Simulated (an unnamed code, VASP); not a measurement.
# ZnS: VASP beside the unnamed code, part 2 of 2

Aim: how closely do two programs agree when they are given the same cell, functional and k mesh? The cell is taken from a series of runs on this material, whose earlier steps may have relaxed, scaled, displaced or heated it; both programs get it as it stands.

VASP 6.6.1 and the unnamed code.

So far: The starting structure; VASP: zone-centre phonons, PBE, pair 1.

## (3) the unnamed code: zone-centre phonons, PBE, pair 1

Level of this step: the unnamed code beside VASP: Kohn-Sham DFT, plane waves, PBE (unnamed code).

The unnamed code runs on its PAW soft_1 files.

The same cell, functional and mesh now go to the unnamed code, which takes its cutoff from its data sets.

The input, input.yaml:

```yaml
crystal:
  lattice:
    - [0.0291118751, 2.723724425, 2.723724425]
    - [2.723724425, 0.0291118751, 2.723724425]
    - [2.723724425, 2.723724425, 0.0291118751]
  atoms:
    - { symbol: S, position: [-0.0009294133, -0.0009294133, -0.0009294133] }
    - { symbol: Zn, position: [0.7509294133, 0.7509294133, 0.7509294133] }
kpoints:
  mp_grid: { grid: [12, 12, 12] }
hamiltonian:
  xc: pbe
  pseudopotentials: { kind: paw, paw: { folder: soft_1 } }
scf:
  occupations: { method: fixed }
output:
  eigenvalues: true
phonons:
  method: dfpt
  dielectric: true
  rigid_motions: translations
```

Launch:

```sh
$ dft run input.yaml --threads 4 --pin off --max-ram 10240MiB --backend cpu --events-out ev --progress --plain --runs-dir out
```

Numbers of over 12 decimals in the logs are rounded to 6 here.

Output:

```text
Engine: dft, aarch64-unknown-linux-gnu
Pseudopotentials: kind: paw
Pseudopotential: S, paw, valence charge 6, recommended cutoff 420 eV (normal), soft_1/S.paw
Pseudopotential: Zn, paw, valence charge 12, recommended cutoff 420 eV (normal), soft_1/Zn.paw
Functional definition: PBE
  parameter kappa = 0.804
  parameter beta = 0.066725
  exchange = pbe_x(kappa = kappa, mu = beta*pi^2/3)
  correlation = pbe_c(beta = beta)
Crystal: 2 atoms, lattice volume = 39.765 Å³
Basis set: ecut = 420 eV, 761 PW (Γ), exchange–correlation on 54×54×54 points (8 copies of the dense FFT grid, shifted against one another)
Bands: 13, of which v1, the nominal top of the filled ones, is band 9 counted from 1 (8 counted from 0)
Symmetry: 6 space group operations
k-points: 476 of 1728 (irreducible under 2 space group operations, time reversal used)
Non-local potential: S, projectors of the file, l = 0: 2, l = 1: 2, l = 2: 1
Non-local potential: Zn, projectors of the file, l = 0: 2, l = 1: 2, l = 2: 3, l = 3: 1
PAW form: soft (Blöchl's): semilocal exchange-correlation on the pseudo side does not see the compensation charge
PAW one-centre angular grid: S, 110 points (default); XC on 64 Gauss nodes
PAW one-centre angular grid: Zn, 590 points (default); XC on 64 Gauss nodes
Initial density: superposition of atomic densities (chi_scale 0.1, normalization cell, long waves kept (reshape's long-wave potential 0.00 eV rms))
Initial wavefunctions: pseudopotential atomic-orbital guess
Functional: x = pbe(κ = 0.804, μ = 0.219515), c = pbe(β = 0.066725)
SCF iter   1: F=—  HF=-4222.826293 eV  |F-HF|=—  |Δ(HF+E_count)|=         —  Δρ=4.13e-2  dr2=4.12e-1  ethr=3.10e-3  ⟨swp⟩=5.1  Hψ=37094  notcnv=0  defer=916
preconditioner: auto → none  [insulator: Δε(μ)=2.243 eV  Ē_g=12.515 eV  n_scr=14 (ndim 8)  ℏωp=25.0 eV  f_vac=0.000  ε∞_Penn≈5.0]
SCF iter   2: F=—  HF=-4222.743579 eV  |F-HF|=—  |Δ(HF+E_count)|=   8.27e-2  Δρ=1.44e-2  dr2=4.57e-2  ethr=2.29e-3  ⟨swp⟩=2.0  Hψ=14774  notcnv=0  defer=922
SCF iter   3: F=—  HF=-4222.735807 eV  |F-HF|=—  |Δ(HF+E_count)|=   7.77e-3  Δρ=1.04e-2  dr2=2.11e-2  ethr=2.54e-4  ⟨swp⟩=2.0  Hψ=10957  notcnv=0  defer=943
SCF iter   4: F=—  HF=-4222.732419 eV  |F-HF|=—  |Δ(HF+E_count)|=   3.39e-3  Δρ=2.44e-3  dr2=1.72e-3  ethr=1.17e-4  ⟨swp⟩=2.0  Hψ=14759  notcnv=0  defer=949
SCF iter   5: F=—  HF=-4222.732354 eV  |F-HF|=—  |Δ(HF+E_count)|=   6.47e-5  Δρ=6.29e-4  dr2=8.92e-5  ethr=9.54e-6  ⟨swp⟩=2.2  Hψ=10382  notcnv=0  defer=949
SCF iter   6: F=—  HF=-4222.732392 eV  |F-HF|=—  |Δ(HF+E_count)|=   3.81e-5  Δρ=9.71e-5  dr2=1.75e-6  ethr=4.95e-7  ⟨swp⟩=2.6  Hψ=10826  notcnv=0  defer=558
SCF iter   7: F=—  HF=-4222.732392 eV  |F-HF|=—  |Δ(HF+E_count)|=   1.85e-7  Δρ=1.04e-5  dr2=5.13e-8  ethr=9.70e-9  ⟨swp⟩=2.0  Hψ=9788  notcnv=0
SCF iter   8: F=—  HF=-4222.732392 eV  |F-HF|=—  |Δ(HF+E_count)|=   1.50e-8  Δρ=3.03e-6  dr2=2.69e-9  ethr=2.85e-10  ⟨swp⟩=2.2  Hψ=10162  notcnv=0
SCF iter   9: F=-4222.732392 eV  HF=-4222.732392 eV  |F-HF|=1.91e-11  |Δ(HF+E_count)|=  3.37e-10  Δρ=4.38e-7  dr2=5.15e-11  ethr=1.00e-12  ⟨swp⟩=8.1  Hψ=51256  notcnv=0
SCF 1 converged in 9 iterations: F = -4222.732392 eV  dr2 = 5.15e-11
  greatest PAW one-centre occupation: 0.983 electrons in one spin orbital (limit 2), on the Zn atom at site 1 (counted from 0), in its partial waves of l = 2
NSCF: frozen V_eff on 5 k-points
DFPT response loops at Γ: preconditioner auto → none (the input reference at scf.mixing.eps_inf says where Resta's filter doesn't serve); β = 0.50; Broyden in place of MSR1
── the response to a field inside a basis, on 12×12×12 k-points: an SCF that follows is theirs, and a resumed run solves both again ──
Bands: 10, of which v1, the nominal top of the filled ones, is band 9 counted from 1 (8 counted from 0)
k-points: 182 of 1728 (time reversal used)
Initial density: handed on by an earlier stage of this run
Initial wavefunctions: pseudopotential atomic-orbital guess (no wavefunctions were taken with the density)
Eigensolver: Dense (182 Hₖ)
SCF iter   1: F=—  HF=-4222.732683 eV  |F-HF|=—  |Δ(HF+E_count)|=         —  Δρ=3.56e-4  dr2=1.82e-5  ethr=1.00e-1
preconditioner: auto → none  [insulator: Δε(μ)=2.202 eV  Ē_g=9.834 eV  n_scr=14 (ndim 8)  ℏωp=25.0 eV  f_vac=0.027  ε∞_Penn≈7.5]
SCF iter   2: F=—  HF=-4222.732680 eV  |F-HF|=—  |Δ(HF+E_count)|=   3.75e-6  Δρ=4.01e-4  dr2=2.74e-5  ethr=1.01e-7
SCF iter   3: F=—  HF=-4222.732695 eV  |F-HF|=—  |Δ(HF+E_count)|=   1.51e-5  Δρ=3.72e-4  dr2=3.23e-5  ethr=1.01e-7
SCF iter   4: F=-4222.732679 eV  HF=-4222.732679 eV  |F-HF|=1.60e-8  |Δ(HF+E_count)|=   1.59e-5  Δρ=1.68e-5  dr2=5.59e-8  ethr=1.01e-7
SCF 1 converged in 4 iterations: F = -4222.732679 eV  dr2 = 5.59e-8
DFPT response loops at Γ: mixed as the last ones told, above
SCF converged after 9 iterations
Free energy (F): -4222.732392 eV
Harris-Foulkes:  -4222.732392 eV  (|F-HF|=1.91e-11)
Internal energy: -4222.732392 eV  (E = F + TS)
E sigma→0 (E₀):  -4222.732392 eV
Fermi energy:    5.697547 eV
--- Per-component energies (eV) ---
  E_band       = 3.427269
  E_kinetic    = 253.033587
  E_local      = -2272.548156  (includes V_loc(G=0)·N_el)
  E_nonlocal   = 854.790666
  E_hartree    = 865.902458
  E_xc         = -167.289473
  E_vxc        = -133.644110  (∫ρ·V_xc dr)
  E_paw        = -2506.497622  (= ΣΔE_a)
  E_vpaw       = -430.009147  (= ΣTr[D̂ρ^β])
  E_aug_tail   = -0.000249  (compensation charges beyond the density's cutoff)
  E_ewald      = -1250.123603
  E_smearing   = -0.000000  (= −TS)
  E_closure    = -0.000000  (closes the sum)
  Σ components = -4222.732392   (vs F -4222.732392, Δ=0.00e0)
--- Band table (eV; the first three rows and the last of 476) ---
  k-point 0: bands = [... 5 lower, -0.1479, 5.6113, 5.6975, 5.6975, 7.7352, 11.9132, 12.1142, 12.1142]
  k-point 1: bands = [... 5 lower, -0.1487, 5.1019, 5.5541, 5.6289, 8.1979, 11.9847, 12.0845, 12.2319]
  k-point 2: bands = [... 5 lower, -0.1491, 4.0172, 5.3765, 5.4517, 8.8315, 12.0452, 12.3532, 12.4973]
  k-point 475: bands = [... 5 lower, 0.0342, 0.3948, 4.8674, 4.8674, 9.0790, 12.6644, 12.6644, 14.4590]
--- Phonons (Γ-DFPT): 2 representative perturbations + reference, on 476 of 1728 k-points (Σ response iterations 6) ---
  k mesh reduced under 2 symmetry operations, with k and −k counted as one. Each operation leaves every solved perturbation unchanged. A smaller set is not considered because the run solves the response to a homogeneous field
  ASR residual: 2.619e-4 → 0.000e0 eV/Å²; symmetrization residual: 4.458e-6 eV/Å²
  ASR residual per site (eV/Å²): 2.05e-5 2.62e-4
  Γ frequencies (cm⁻¹): 0.00 0.00 0.00 264.21 267.87 267.87
  ε∞ (high-frequency dielectric tensor):
        5.929231     0.030165     0.030165
        0.030165     5.929231     0.030165
        0.030165     0.030165     5.929231
  ε⁰ (static dielectric tensor: ions relaxed, cell fixed):
        9.164380     0.105214     0.105214
        0.105214     9.164380     0.105214
        0.105214     0.105214     9.164380
  ε⁰ − ε∞ (ionic part):
        3.235149     0.075049     0.075049
        0.075049     3.235149     0.075049
        0.075049     0.075049     3.235149
  softest optical mode at Γ: 264.21 cm⁻¹; the repairs (sum rule, projections) moved no ω² at Γ by more than (1.18 cm⁻¹)²
  Born effective charges Z* (e; rows j = field, columns β = displacement):
    site 0:
        -1.99923   -0.01379   -0.01379
        -0.01379   -1.99923   -0.01379
        -0.01379   -0.01379   -1.99923
    site 1:
         1.99923    0.01379    0.01379
         0.01379    1.99923    0.01379
         0.01379    0.01379    1.99923
  Z* charge neutrality: 3.333e-4 e pre-enforcement
  solved inside a basis spanned on kpoints, on 12×12×12 k-points, its susceptibility summed on 16×16×16: ε∞ is read to err by 1.6e-2, Z* by 1.3e-2 e (field_mesh: kpoints solves on kpoints); Z* is corrected for what the basis lacks
  optical modes at Γ without the LO–TO term, one row a degenerate level:
      ω (cm⁻¹)  modes    IR ((D/Å)²/amu)
        264.21      1             4.4058
        267.87      2             8.4554
  optical modes at Γ + LO–TO along q̂ = [1.0000, 0.0000, 0.0000]:
      ω (cm⁻¹)  modes    IR ((D/Å)²/amu)
        265.43      1             4.3487
        267.87      1             4.2277
        331.50      1             4.2848
  optical modes at Γ + LO–TO along q̂ = [0.0000, 1.0000, 0.0000]:
      ω (cm⁻¹)  modes    IR ((D/Å)²/amu)
        265.43      1             4.3487
        267.87      1             4.2277
        331.50      1             4.2848
  optical modes at Γ + LO–TO along q̂ = [0.0000, 0.0000, 1.0000]:
      ω (cm⁻¹)  modes    IR ((D/Å)²/amu)
        265.43      1             4.3487
        267.87      1             4.2277
        331.50      1             4.2848
```

Run time: 50 s. Hardware: 4 threads of Arm Neoverse V1, shared host; peak memory 1.2 GiB.

In the SCF lines HF is the Harris–Foulkes energy and dr2 the Hartree energy of the density residual, in eV; the loop may stop once dr2 is under the threshold and the program's other checks hold. Hψ counts applications of the Hamiltonian.

## (4) Side by side

Known differences besides the potentials themselves: fixed occupations in the unnamed code, narrow Gaussian smearing in VASP; VASP's response is taken on the typed mesh, the unnamed code refines its own for the field response alone; the cutoff is 420 eV in the unnamed code and 500 eV in VASP. Total energies have different zeros and are not compared.

Compared:

```csv
quantity,unnamed code,VASP,difference
ε∞ xx,5.93,5.92,+0.15 %
ε∞ yy,5.93,5.92,+0.15 %
ε∞ zz,5.93,5.92,+0.15 %
Born charge of S1 (mean of the diagonal) (e),-2.00,-2.02,+0.02
Born charge of Zn2 (mean of the diagonal) (e),2.00,2.02,-0.02
optical mode 1 (cm⁻¹),264.2,264.9,-0.27 %
optical mode 2 to 3 (cm⁻¹),267.9,268.9,-0.37 %
```

Modes are paired by rising frequency, not by their patterns, so a pair may set unlike modes beside each other; they are those without the splitting of longitudinal modes.

## (5) the unnamed code: zone-centre phonons, PBE, pair 2

Second derivatives magnify differences that forces hide, and they need a tight electronic threshold. The cell compared in this pair holds 40.90 Å³, against 39.76 Å³ for the pair before.

The cell is taken from a series of runs on this material, whose earlier steps may have relaxed, scaled, displaced or heated it; both programs get it as it stands.

input.yaml, the sections that differ from step 3:

```yaml
crystal:
  lattice:
    - [-0.0287221153, 2.7203270518, 2.7203270518]
    - [2.7203270518, -0.0287221153, 2.7203270518]
    - [2.7203270518, 2.7203270518, -0.0287221153]
  atoms:
    - { symbol: S, position: [0.0008606568, 0.0008606568, 0.0008606568] }
    - { symbol: Zn, position: [0.7491393432, 0.7491393432, 0.7491393432] }
# kpoints, hamiltonian, scf, output, phonons: as in step 3
```

Output:

```text
[...]
Crystal: 2 atoms, lattice volume = 40.899 Å³
Basis set: ecut = 420 eV, 833 PW (Γ), exchange–correlation on 54×54×54 points (8 copies of the dense FFT grid, shifted against one another)
Bands: 13, of which v1, the nominal top of the filled ones, is band 9 counted from 1 (8 counted from 0)
Symmetry: 6 space group operations
k-points: 476 of 1728 (irreducible under 2 space group operations, time reversal used)
[...]
optical modes at Γ + LO–TO along q̂ = [1.0000, 0.0000, 0.0000]:
      ω (cm⁻¹)  modes    IR ((D/Å)²/amu)
[...]
optical modes at Γ + LO–TO along q̂ = [0.0000, 1.0000, 0.0000]:
      ω (cm⁻¹)  modes    IR ((D/Å)²/amu)
[...]
321.35      1             4.4451
  optical modes at Γ + LO–TO along q̂ = [0.0000, 0.0000, 1.0000]:
      ω (cm⁻¹)  modes    IR ((D/Å)²/amu)
        251.75      1             4.5101
        255.21      1             4.3920
        321.35      1             4.4451
[key lines of the parts left out:]
SCF converged after 9 iterations
Free energy (F): -4222.732520 eV
Fermi energy:    5.362159 eV
```

The job ended after 51 s (4 threads of Arm Neoverse V1, shared host; peak memory 1.2 GiB).

## (6) VASP: zone-centre phonons, PBE, pair 2

The same cell, functional and mesh now go to VASP, with its own data sets.

The input, INCAR:

```
SYSTEM = ZnS
PREC = Accurate
ENCUT = 500
EDIFF = 1E-08
NELM = 120
ISMEAR = 0
SIGMA = 0.01
LREAL = .FALSE.
ALGO = Normal
GGA = PE
NBANDS = 15
LORBIT = 11
LWAVE = .FALSE.
LCHARG = .FALSE.
ISIF = 2
IBRION = 8
LEPSILON = .TRUE.
LASPH = .TRUE.
GGA_COMPAT = .FALSE.
EFERMI = MIDGAP
KPAR = 2
```

The input, POSCAR:

```
ZnS
1.0
   -0.0287221153      2.7203270518      2.7203270518
    2.7203270518     -0.0287221153      2.7203270518
    2.7203270518      2.7203270518     -0.0287221153
S Zn
1 1
Direct
    0.0008606568      0.0008606568      0.0008606568
    0.7491393432      0.7491393432      0.7491393432
```

The input, KPOINTS:

```
Automatic mesh
0
Gamma
12 12 12
0 0 0
```

PAW data sets: S and Zn (PBE family, release 64).

Launch:

```sh
$ mpirun -np 2 vasp_std
```

Output:

```text
[... set-up lines as in an earlier step ...]
 entering main loop
       N       E                     dE             d eps       ncg     rms          rms(c)
DAV:   1     0.811580522961E+02    0.81158E+02   -0.83904E+03  5678   0.136E+03
DAV:   2    -0.181037078062E+01   -0.82968E+02   -0.77647E+02  6279   0.259E+02
DAV:   3    -0.721948418126E+01   -0.54091E+01   -0.53787E+01  7119   0.634E+01
DAV:   4    -0.727651348980E+01   -0.57029E-01   -0.57011E-01  6713   0.680E+00
[...]
DAV:  14    -0.684939438184E+01    0.27848E-07   -0.84329E-08  7245   0.244E-03    0.893E-04
DAV:  15    -0.684939440004E+01   -0.18200E-07   -0.57120E-09  4886   0.114E-03    0.165E-04
DAV:  16    -0.684939440223E+01   -0.21873E-08   -0.17540E-09  3619   0.486E-04
   1 F= -.68493944E+01 E0= -.68493944E+01  d E =0.000000E+00
 Linear response reoptimize wavefunctions to high precision
DAV:   1    -0.684939440292E+01   -0.69372E-09   -0.64384E-10  4438   0.300E-04
DAV:   2    -0.684939440292E+01   -0.11369E-11   -0.50238E-11  3185   0.642E-05
 Linear response G [H, r] |phi>, progress :
  Direction:   1
[...]
RMM:  12    -0.105826314266E+00    0.79792E-08    0.59058E-08 24386   0.796E-06    0.628E-07
 first order change of Fermi-energy   0.26132E+00
 force on displaced ion       1 direction 1 :  -5.120  -0.069  -0.069
 Born effective charge ion    1 direction 1 :  -2.054   0.014   0.014
 Linear response progress:
  Degree of freedom:   2/  2
       N       E                     dE             d eps       ncg     rms          rms(c)
RMM:   1    -0.211524671255E+00   -0.21152E+00   -0.12110E-02 20086   0.203E+00
RMM:   2    -0.209844055748E+00    0.16806E-02   -0.26460E-03 22941   0.398E-01    0.107E-01
RMM:   3    -0.209541313765E+00    0.30274E-03   -0.51144E-05 27009   0.593E-02    0.635E-02
RMM:   4    -0.209110235527E+00    0.43108E-03   -0.13632E-05 26439   0.294E-02    0.286E-03
[...]
RMM:  10    -0.209094996008E+00   -0.41875E-07   -0.50042E-10 28809   0.205E-05    0.396E-06
RMM:  11    -0.209095018635E+00   -0.22627E-07   -0.84896E-10 27519   0.125E-05    0.637E-07
RMM:  12    -0.209095017361E+00    0.12734E-08   -0.13936E-09 19108   0.583E-06    0.331E-07
 first order change of Fermi-energy  -0.26081E+00
 force on displaced ion       2 direction 1 :  -5.115  -0.074  -0.074
 Born effective charge ion    2 direction 1 :   2.053  -0.014  -0.014
 Born effective charges drift removed
 Linear response finished
```

From OUTCAR (step 6):

```text
  Total       -0.2085933     -0.2085933     -0.2085933      0.1208941      0.1208941      0.1208941
  in kB       -8.1713467     -8.1713467     -8.1713467      4.7358548      4.7358548      4.7358548
  external PRESSURE =      -8.1713467 kB  Pullay stress =       0.0000000 kB

 POSITION                                       TOTAL-FORCE (eV/Angst)
 -----------------------------------------------------------------------------------
      0.00466      0.00466      0.00466         0.000441      0.000441      0.000441
      4.05429      4.05429      4.05429        -0.000441     -0.000441     -0.000441
 -----------------------------------------------------------------------------------
    total drift:                               -0.000176     -0.000176     -0.000175

 MACROSCOPIC STATIC DIELECTRIC TENSOR (including local field effects in DFT)
 ------------------------------------------------------
           5.945539    -0.028804    -0.028804
          -0.028804     5.945539    -0.028804
          -0.028804    -0.028804     5.945539
 ------------------------------------------------------

 MACROSCOPIC STATIC DIELECTRIC TENSOR IONIC CONTRIBUTION
 ------------------------------------------------------
           3.650279    -0.098223    -0.098223
          -0.098223     3.650279    -0.098223
          -0.098223    -0.098223     3.650279
 ------------------------------------------------------

[... 1 part as in an earlier step ...]

[... 1 further part left out ...]
```

## (7) Side by side

Compared:

```csv
quantity,unnamed code,VASP,difference
ε∞ xx,5.95,5.95,+0.10 %
ε∞ yy,5.95,5.95,+0.10 %
ε∞ zz,5.95,5.95,+0.10 %
Born charge of S1 (mean of the diagonal) (e),-2.04,-2.05,+0.02
Born charge of Zn2 (mean of the diagonal) (e),2.04,2.05,-0.02
optical mode 1 to 2 (cm⁻¹),251.8,252.6,-0.33 %
optical mode 3 (cm⁻¹),257.0,257.8,-0.33 %
```

Modes are paired by rising frequency, not by their patterns, so a pair may set unlike modes beside each other; they are those without the splitting of longitudinal modes.

## (8) What came out

```yaml
r_m_s_difference_of_the_optical_zone_centre_modes_each_program_s_sorted_by_frequency_zone_centre_phonons_pbe_pair_1: 0.91 cm⁻¹
r_m_s_difference_of_the_optical_zone_centre_modes_each_program_s_sorted_by_frequency_zone_centre_phonons_pbe_pair_2: 0.84 cm⁻¹
```

What this shows: The r.m.s. difference of the optical zone-centre modes, each program's sorted by frequency is 0.91 cm⁻¹ (zone-centre phonons, PBE, pair 1). How closely two codes agree says nothing of how well the functional describes the real material.

[Lines on the potential files, build, host, timing and source positions are cut from VASP's logs without a mark.]

[Logs are printed without paths, hosts, clocks, repeated set-up lines and the standing remarks that a program may print on its own settings, such as how far it seeks lower states.]

[Hosts, paths, dates, database ids (printed as entryN), source tags and the programs' standing remarks are cut or masked in the printed files.]

[VASP runs that did not converge can be left out without a line of their own.]
